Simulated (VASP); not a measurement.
# A single sheet of MoS2: relaxation and electronic structure, part 2 of 3

How does a single sheet of MoS2 behave as a surface?

VASP 6.6.1; r2SCAN, no spin polarisation; plane waves and PAW (S, Mo).

So far. Step 2 (Surface relaxation): The run ended after 2 ionic steps, 0.000 eV below its first step, once the forces on the free atoms met EDIFFG = -0.03.

### Step 3. Vacuum level and density of states

A static run writes the electrostatic potential without exchange and correlation (LVHAR), which is flat in the vacuum and gives the level to count from. The dipole correction cancels the field that unlike faces would set up across the vacuum.

Input file INCAR:

```
SYSTEM = MoS2
PREC = Normal
ENCUT = 300
EDIFF = 1E-06
NELM = 120
ISMEAR = 0
SIGMA = 0.05
LREAL = .FALSE.
ALGO = Normal
METAGGA = R2SCAN
LASPH = .TRUE.
NBANDS = 22
LORBIT = 11
LWAVE = .TRUE.
LCHARG = .TRUE.
IDIPOL = 3
LDIPOL = .TRUE.
DIPOL = 0.5 0.5 0.5
LVHAR = .TRUE.
LVACPOTAV = .TRUE.
LELF = .TRUE.
NEDOS = 1500
```

Input file POSCAR:

```
MoS2
1.0
    3.1837189490      0.0000000000      0.0000000000
   -1.5918594750      2.7571814880      0.0000000000
    0.0000000000      0.0000000000     18.1039034533
S Mo
2 1
Direct
    0.6666666670      0.3333333330      0.5858869970
    0.6666666670      0.3333333330      0.4141130030
    0.3333333330      0.6666666670      0.4999964480
```

Input file KPOINTS:

```
Automatic mesh
0
Gamma
9 9 1
0 0 0
```

Input file KPOINTS_OPT:

```
Line mode
14
Line-mode
Reciprocal
  0.00000000   0.00000000   0.00000000 GAMMA
  0.50000000   0.00000000   0.00000000 M

  0.50000000   0.00000000   0.00000000 M
  0.33333333   0.33333333   0.00000000 K

  0.33333333   0.33333333   0.00000000 K
  0.00000000   0.00000000   0.00000000 GAMMA
```

PAW data sets: S and Mo (PBE family, release 64).

On the command line:

```bash
$ mpirun -np 2 vasp_std
```

Log:

```text
[banner, memory and clock lines left out]
running    2 mpi-ranks, on    1 nodes
 distrk:  each k-point on    2 cores,    1 groups
 distr:  one band on    1 cores,    2 groups

 POSCAR found type information on POSCAR S Mo
 POSCAR found :  2 types and       3 ions
 [... a notice as in an earlier step ...]

 LDA part: xc-table for (None), standard interpolation
 POSCAR, INCAR and KPOINTS ok, starting setup
 FFT: planning ... GRIDC
 FFT: planning ... GRID_SOFT
 FFT: planning ... GRID
 WAVECAR not read
 entering main loop
       N       E                     dE             d eps       ncg     rms          rms(c)
DAV:   1     0.540679784068E+02    0.54068E+02   -0.48757E+03   536   0.407E+02
DAV:   2    -0.414165009217E+02   -0.95484E+02   -0.89447E+02   686   0.121E+02
DAV:   3    -0.493062078390E+02   -0.78897E+01   -0.77760E+01   648   0.374E+01
DAV:   4    -0.494397956152E+02   -0.13359E+00   -0.13348E+00   700   0.568E+00
DAV:   5    -0.494430970934E+02   -0.33015E-02   -0.33013E-02   668   0.844E-01    0.268E+01
DAV:   6    -0.453318022123E+02    0.41113E+01   -0.44341E+00   612   0.133E+01    0.101E+01
DAV:   7    -0.451265552225E+02    0.20525E+00   -0.17083E+00   612   0.104E+01    0.819E+00
DAV:   8    -0.449271456202E+02    0.19941E+00   -0.28857E-01   640   0.398E+00    0.727E-01
DAV:   9    -0.449389053288E+02   -0.11760E-01   -0.45976E-02   620   0.127E+00    0.371E-01
DAV:  10    -0.449390693658E+02   -0.16404E-03   -0.14572E-03   634   0.205E-01    0.151E-01
DAV:  11    -0.449396968539E+02   -0.62749E-03   -0.54694E-04   594   0.114E-01    0.910E-02
DAV:  12    -0.449403518777E+02   -0.65502E-03   -0.10835E-04   612   0.587E-02    0.579E-02
DAV:  13    -0.449408987655E+02   -0.54689E-03   -0.44939E-04   586   0.982E-02    0.464E-02
DAV:  14    -0.449409890114E+02   -0.90246E-04   -0.24173E-05   612   0.268E-02    0.219E-02
DAV:  15    -0.449412267955E+02   -0.23778E-03   -0.53911E-05   570   0.358E-02    0.519E-03
DAV:  16    -0.449412780540E+02   -0.51258E-04   -0.76768E-06   642   0.154E-02    0.574E-03
DAV:  17    -0.449413234905E+02   -0.45436E-04   -0.46330E-06   672   0.113E-02    0.261E-03
DAV:  18    -0.449413618237E+02   -0.38333E-04   -0.31851E-06   676   0.951E-03    0.219E-03
DAV:  19    -0.449414007548E+02   -0.38931E-04   -0.29729E-06   586   0.103E-02    0.870E-04
DAV:  20    -0.449414169488E+02   -0.16194E-04   -0.60751E-07   554   0.500E-03    0.548E-04
DAV:  21    -0.449414173767E+02   -0.42793E-06   -0.28014E-07   476   0.363E-03
|                                                                             |
|           W    W    AA    RRRRR   N    N  II  N    N   GGGG   !!!           |
|           W    W   A  A   R    R  NN   N  II  NN   N  G    G  !!!           |
|           W    W  A    A  R    R  N N  N  II  N N  N  G       !!!           |
|           W WW W  AAAAAA  RRRRR   N  N N  II  N  N N  G  GGG   !            |
|           WW  WW  A    A  R   R   N   NN  II  N   NN  G    G                |
|           W    W  A    A  R    R  N    N  II  N    N   GGGG   !!!           |
|                                                                             |
|     Did not find any points to average over, which means that no vacuum     |
|     field-free region was found. Please increase the size of  your cell     |
|     in the dimension of the dipole correction to obtain accurate            |
|     workfunction values.                                                    |
|                                                                             |

   1 F= -.44941417E+02 E0= -.44941417E+02  d E =-.537300E-11
 Start KPOINTS_OPT (optional k-point list driver)
k-point batch [1-12\42]
       N       E                     dE             ncg
DAV:   1    -0.398015124140E+03   -0.26077E+04      536
DAV:   2    -0.153750643531E+04   -0.11395E+04      652
DAV:   3    -0.162462348327E+04   -0.87117E+02      666
DAV:   4    -0.162609699145E+04   -0.14735E+01      632
DAV:   5    -0.162614133834E+04   -0.44347E-01      668
DAV:   6    -0.162614337346E+04   -0.20351E-02      700
DAV:   7    -0.162614342850E+04   -0.55040E-04      692
DAV:   8    -0.162614343148E+04   -0.29797E-05      570
DAV:   9    -0.162614343160E+04   -0.11944E-06      484
[...]
k-point batch [37-42\42]
       N       E                     dE             ncg
DAV:   1     0.225646702501E+04   -0.50754E+03      272
DAV:   2     0.170262453533E+04   -0.55384E+03      336
DAV:   3     0.165790448012E+04   -0.44720E+02      330
DAV:   4     0.165715271848E+04   -0.75176E+00      326
DAV:   5     0.165712772321E+04   -0.24995E-01      344
DAV:   6     0.165712643985E+04   -0.12834E-02      378
DAV:   7     0.165712642607E+04   -0.13779E-04      352
DAV:   8     0.165712642540E+04   -0.67047E-06      282
 writing wavefunctions
```

Run time: 2 min. Hardware: 2 MPI ranks of AMD EPYC 7R43, shared host; peak memory 0.22 GiB; 4 min of CPU time.

Parts of OUTCAR (step 3):

```text
 Found     12 irreducible k-points:

   k-points           NKPTS =     12   k-points in BZ     NKDIM =     12   number of bands    NBANDS=     22

   NELECT =      18.0000    total number of electrons

 dipolmoment           0.000000      0.000000     -0.000872 electrons x Angstroem

 E-fermi :  -2.1505

 k-point     1 :       0.0000    0.0000    0.0000
  band No.  band energies     occupation
    ...
      5      -5.1864      2.00000
      6      -4.2254      2.00000
      7      -4.0161      2.00000
      8      -4.0161      2.00000
      9      -2.3625      2.00000
     10       0.5686      0.00000
     11       0.5686      0.00000
     12       0.8054      0.00000
     13       0.8054      0.00000
     14       3.5890      0.00000
    ...

 k-point     2 :       0.1111   -0.0000    0.0000
  band No.  band energies     occupation
    ...
      5      -4.9909      2.00000
      6      -4.9906      2.00000
      7      -4.3021      2.00000
      8      -3.5543      2.00000
      9      -2.4789      2.00000
     10       0.3816      0.00000
     11       0.4016      0.00000
     12       0.6011      0.00000
     13       0.8761      0.00000
     14       3.8613      0.00000
    ...

  Total       -0.1134117     -0.1134117     -0.1092949      0.0000000      0.0000000     -0.0000000
  in kB       -1.1433950     -1.1433950     -1.1018897      0.0000000      0.0000000     -0.0000000
  external PRESSURE =      -1.1295599 kB  Pullay stress =       0.0000000 kB

 POSITION                                       TOTAL-FORCE (eV/Angst)
 -----------------------------------------------------------------------------------
      1.59186      0.91906     10.60684         0.000000     -0.000000      0.016832
      1.59186      0.91906      7.49706        -0.000000     -0.000000     -0.016832
     -0.00000      1.83812      9.05189         0.000000      0.000000      0.000000
 -----------------------------------------------------------------------------------
    total drift:                               -0.000017      0.000011     -0.116851

  FREE ENERGIE OF THE ION-ELECTRON SYSTEM (eV)
  ---------------------------------------------------
  free  energy   TOTEN  =       -44.9414173767 eV

  energy  without entropy=      -44.9414173767  energy(sigma->0) =      -44.94141738

 vacuum level on the upper side and lower side of the slab         3.747         3.765

 total charge
# of ion       s       p       d       tot
------------------------------------------
    1        1.356   2.364   0.000   3.719
    2        1.356   2.364   0.000   3.719
    3        0.415   0.606   4.434   5.454
--------------------------------------------------
tot          3.126   5.333   4.434  12.892

[... 8 parts as in an earlier step ...]

[... 5 further parts left out ...]
```

This step gave:

```yaml
electronic_cycles: 21
fermi_energy: -2.151 eV
least_gap_on_mesh_and_path: 1.714 eV
least_direct_gap_on_mesh_and_path: 1.766 eV
dipole_moment: 0, 0, -8.72e-4 e·Å
vacuum_levels: 3.747, 3.765 eV
ionisation_potentials_of_the_upper_and_lower_face: 6.109, 6.127 eV
electron_affinities_of_the_upper_and_lower_face: 4.395, 4.413 eV
```

The electronic bands at the labelled points (eV, zero at the valence-band top; v1 is the highest filled band, c1 the lowest empty one):

```csv
point,v4,v3,v2,v1,c1,c2,c3,c4
Γ,-1.86,-1.65,-1.65,0.00,2.93,2.93,3.17,3.17
0.46 of the way,-2.57,-2.07,-1.34,-0.66,2.33,2.54,3.02,3.88
M,-3.39,-2.00,-1.10,-0.69,2.30,2.84,4.21,4.52
0.46 of the way,-3.35,-2.35,-2.01,-0.39,2.22,3.10,3.78,4.65
K,-3.78,-3.05,-2.31,-0.05,1.71,3.26,3.70,5.15
0.46 of the way,-3.45,-2.20,-1.22,-0.87,2.08,2.60,2.96,4.50
Γ,-1.86,-1.65,-1.65,0.00,2.93,2.93,3.17,3.17
```

Of the projections kept (S, Mo), the largest for each band there; the rest of the weight can lie on other orbitals:

```csv
point,v4,v3,v2,v1,c1,c2,c3,c4
Γ,S 0.90,Mo 0.64,Mo 0.64,Mo 0.81,S 0.50,S 0.50,S 0.58,S 0.58
M,Mo 0.59,S 0.71,S 0.77,Mo 0.74,Mo 0.96,Mo 0.92,Mo 0.66,Mo 0.61
K,S 0.60,S 0.80,S 0.60,Mo 0.85,Mo 0.93,Mo 0.78,Mo 0.81,Mo 0.70
Γ,S 0.90,Mo 0.64,Mo 0.64,Mo 0.81,S 0.50,S 0.50,S 0.58,S 0.58
```

The density of states has structure finer than the step of the table below, so its rows give means over 1 eV, whole bins alone (the curve runs from -12.0 to 9.71 eV). Peaks (eV: height): total -4.0: 8.72, -2.0: 10.1, 2.3: 11.3, 8.8: 9.33; S p -5.4: 2.72, -4.0: 2.92, -2.0: 4.20, -1.3: 2.28; Mo s -4.0: 0.630, 6.9: 0.592, 7.7: 0.527, 9.4: 0.609; Mo d 2.1: 3.74, 2.3: 7.66, 2.7: 5.70, 3.3: 3.75.

Table of density of states by energy, zero at the valence-band top; means over each step; values in states/eV/cell:

```csv
energy (eV),total,S p,Mo s,Mo d
-7,0,0,0,0
-6,0.890,0.273,0.0805,0.174
-5,2.23,0.729,0.0650,0.578
-4,2.53,0.833,0.122,0.576
-3,2.80,0.977,0.0132,0.975
-2,2.51,1.04,0.0109,0.607
-1,2.20,0.698,0.00996,0.784
0,0.778,0.118,0.00687,0.488
1,0,0,0,0
2,1.97,0.283,0.0147,1.29
3,3.40,0.630,0.0189,1.97
4,1.74,0.425,0,0.839
5,0.923,0.210,0,0.485
6,0.211,0.00314,0.00187,0.00271
7,1.41,0.0380,0.0992,0.0509
8,2.26,0.0816,0.136,0.0913
9,3.21,0.159,0.168,0.112
```

Zero at the Fermi level. Planar average of the electrostatic potential against height:

height (Å), planar average of the electrostatic potential (eV) and a bar from the least value:
```
      0.0        5.9 ##############################
      0.5        5.9 ##############################
      1.0        5.9 ##############################
      1.5        5.9 ##############################
      2.0        5.9 ##############################
      2.5        5.9 ##############################
      3.0        5.9 ##############################
      3.5        5.9 ##############################
      4.0        5.9 ##############################
      4.5        5.9 ##############################
      5.0        5.9 ##############################
      5.5        5.8 ##############################
      6.0        5.5 #############################
      6.5        3.7 ###########################
      7.0       -5.1 #############
      7.5      -14.0 
      8.0       -8.2 #########
      8.5       -6.0 ############
      9.0       -8.4 ########
      9.5       -6.6 ###########
     10.0       -6.6 ###########
     10.5      -13.8 
     11.0       -8.0 #########
     11.5        2.9 #########################
     12.0        5.3 #############################
     12.5        5.8 ##############################
     13.0        5.9 ##############################
     13.5        5.9 ##############################
     14.0        5.9 ##############################
     14.5        5.9 ##############################
     15.0        5.9 ##############################
     15.5        5.9 ##############################
     16.0        5.9 ##############################
     16.5        5.9 ##############################
     17.0        5.9 ##############################
     17.5        5.9 ##############################
```

Density of states in the PAW spheres, an atom over height of the layer and energy from the Fermi level.

Ten even steps from '_' (0.00 states/eV) to '@' (1.54 states/eV), each cell a mean:
```
______
______
__==__
..@@..
::##::
--::--
======
--++--
..==..
..--..
==@@==
::==::
==##==
......
..::..
--##--
::==::
__..__
______
______
______
______
```
Columns: height of the layer (Å) from 7.5 to 10.6; rows upwards: energy from the Fermi level (eV) from -7.9 to 0.5.

ELF in the ca plane at fractional y = 0.333, with atoms of S within 0.2 Å of it. It is the smooth field of the valence electrons, not physical close to the nuclei.

Ten even steps from '0' (0.00) to '9' (0.95), each cell a mean:
```
00000000000003578888731488898752000000000000
00000000000004799867742676799873000000000000
00000000000014899845742674599963000000000000
00000000000023799977732587799872000000000000
00000000000003468888622478887522000000000000
00000000000000013454211235432101000000000000
00000000000010000122111112110001000000000000
00000000000001124565322246653100000000000000
```
Columns run along c (18.1 Å), rows up along a (3.2 Å). Atoms in or near the plane, at fractional coordinates: S at (0.59, 0.67), S at (0.41, 0.67).

Electrostatic potential energy in the ca plane at fractional y = 0.333, with atoms of S within 0.2 Å of it. With pseudopotentials it is smooth inside the atoms' cores, unlike the true potential.

Values in eV, 5 rows by 16 columns, each cell a mean:
```
  4   4   4   4   4   2 -31 -11  -7 -35   0   4   4   4   4   4
  4   4   4   4   4   0 -59 -24 -13 -65  -6   4   4   4   4   4
  4   4   4   4   4   2 -32 -12  -7 -36  -1   4   4   4   4   4
  4   4   4   4   4   3  -1  -7  -9  -1   3   4   4   4   4   4
  4   4   4   4   4   3   0  -7  -9  -1   3   4   4   4   4   4
```
Columns run along c (18.1 Å; values clipped at the 3rd and 97th percentile), rows up along a (3.2 Å). Atoms in or near the plane, at fractional coordinates: S at (0.59, 0.67), S at (0.41, 0.67).

Valence density in the ca plane at fractional y = 0.333, with atoms of S within 0.2 Å of it. It is the smooth field of the valence electrons, not physical close to the nuclei.

Ten even steps from '0' (0.0 e/Å³) to '9' (1.1 e/Å³), each cell a mean:
```
00000000000000003677422368741000000000000000
00000000000000016979622488883000000000000000
00000000000000027817732483394100000000000000
00000000000000015989622488883000000000000000
00000000000000002576422357631000000000000000
00000000000000000122233222210000000000000000
00000000000000000011233211100000000000000000
00000000000000001233233223210000000000000000
```
Columns run along c (18.1 Å), rows up along a (3.2 Å). Atoms in or near the plane, at fractional coordinates: S at (0.59, 0.67), S at (0.41, 0.67).

The map of layer states is cut here 0.5 eV above the Fermi level, so it leaves out the states above that.

The vacuum level lies 6.11 eV above the highest filled level at the upper face; both faces agree, as the slab has next to no dipole.

The program found no field-free point at its default tolerance, but its printed level agrees with the flat part of the planar average.

### Step 4. Putting the energies together

This step: slab, r2SCAN; plane waves and PAW (VASP 6.6.1).

This step runs nothing: it gathers the runs above.

This step gave:

| Item | Value |
| --- | --- |
| ionisation potential at the upper face | 6.109 eV |

(Continued in part 3 of 3.)

[Lines on the potential files, build, host, timing and source positions are cut from VASP's logs without a mark.]

[Logs are printed without paths, hosts, clocks, repeated set-up lines and the standing remarks that a program may print on its own settings, such as how far it seeks lower states.]

[Hosts, paths, dates, database ids (printed as entryN), source tags and the programs' standing remarks are cut or masked in the printed files.]

[In band tables of VASP the shares of atoms and orbitals are scaled to a sum of 1 inside the atoms' spheres.]

[Runs that stopped without an error message from VASP are left out.]
